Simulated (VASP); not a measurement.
## ZrRe2: pressure against volume scale, fitted and tested on a withheld row

System: ZrRe2, 4 Zr and 8 Re in the cell, space group P6_3/mmc. From the study “ZrRe2 with r2SCAN: from relaxation to properties”.

Method: r2SCAN; plane waves and PAW (Zr_sv, Re) (VASP 6.6.1). Settings shared by all rows: PAW datasets (Zr_sv, Re), PAW release PBE 64, 5×5×3 k-mesh, ENCUT 400 eV, ISMEAR 1, SIGMA 0.2 eV. Spin-orbit coupling is left out, and with elements this heavy it would split and shift bands near the Fermi level. The k-sampling is coarse for a metal, so the Fermi level, pressures and the shape of the cell carry errors. Modes at Γ alone can't show that the crystal is stable at other wave vectors. No search among competing phases was made, and a listed structure need not be the one stable at ambient conditions. All values are for a static lattice at zero temperature.

Results; the value marked ? is withheld:

| volume scale | pressure (GPa) |
| --- | --- |
| 0.94 | 19.12 |
| 0.96 | 12.12 |
| 0.98 | 5.77 |
| 1 | ? |
| 1.02 | -5.08 |
| 1.04 | -9.70 |
| 1.06 | -13.85 |

**Question.** What pressure should the row at volume scale = 1 hold? Fit a suitable law to the other rows.

**Law.** The bulk modulus is B = −dP/d ln V, and it changes with volume, so the pressure is fitted as a parabola in u = ln(V/1). In symbols, P = c0 + c1 u + c2 u², with pressure in GPa.

**Fit.** Least squares on 6 rows gives c0 = 0.061996, c1 = -272.053 and c2 = 577.299.

| volume scale | u | computed | fit | computed − fit |
| --- | --- | --- | --- | --- |
| 0.94 | -0.061875 | 19.12 | 19.106 | 0.014 |
| 0.96 | -0.040822 | 12.12 | 12.130 | -0.010 |
| 0.98 | -0.020203 | 5.77 | 5.794 | -0.024 |
| 1.02 | 0.019803 | -5.08 | -5.099 | 0.019 |
| 1.04 | 0.039221 | -9.70 | -9.720 | 0.020 |
| 1.06 | 0.058269 | -13.85 | -13.830 | -0.020 |

At V = 1, where u = 0, the slope gives B = −dP/d ln V = 272 GPa. The fit crosses zero pressure at u = 2.3e-4, V = 1.

Shape and fractional positions are held, so this modulus can lie above that of a cell free to relax.

**Prediction.** At volume scale = 1, u = 0, so the law predicts 0.062 GPa. The computed value is 0.07 GPa, 0.008 above the prediction. The row lies between fitted rows, so this is an interpolation. The miss is smaller than the rms residual of the fit, 0.018.

Wall times in the study that this comes from, which may hold more runs than are used here (VASP, SCF, r2SCAN, ZrRe2, 12 atoms, k-mesh 5×5×3, cutoff 400 eV): 7 runs, 51 to 61 s each, on 8 MPI ranks of Intel Xeon 6975P-C (Granite Rapids), shared host.

[Hosts, paths, dates, database ids (printed as entryN), source tags and the programs' standing remarks are cut or masked in the printed files.]

[A measured line is paired with the nearest computed mode of its activity, which favours agreement.]

[In band tables of VASP the shares of atoms and orbitals are scaled to a sum of 1 inside the atoms' spheres.]
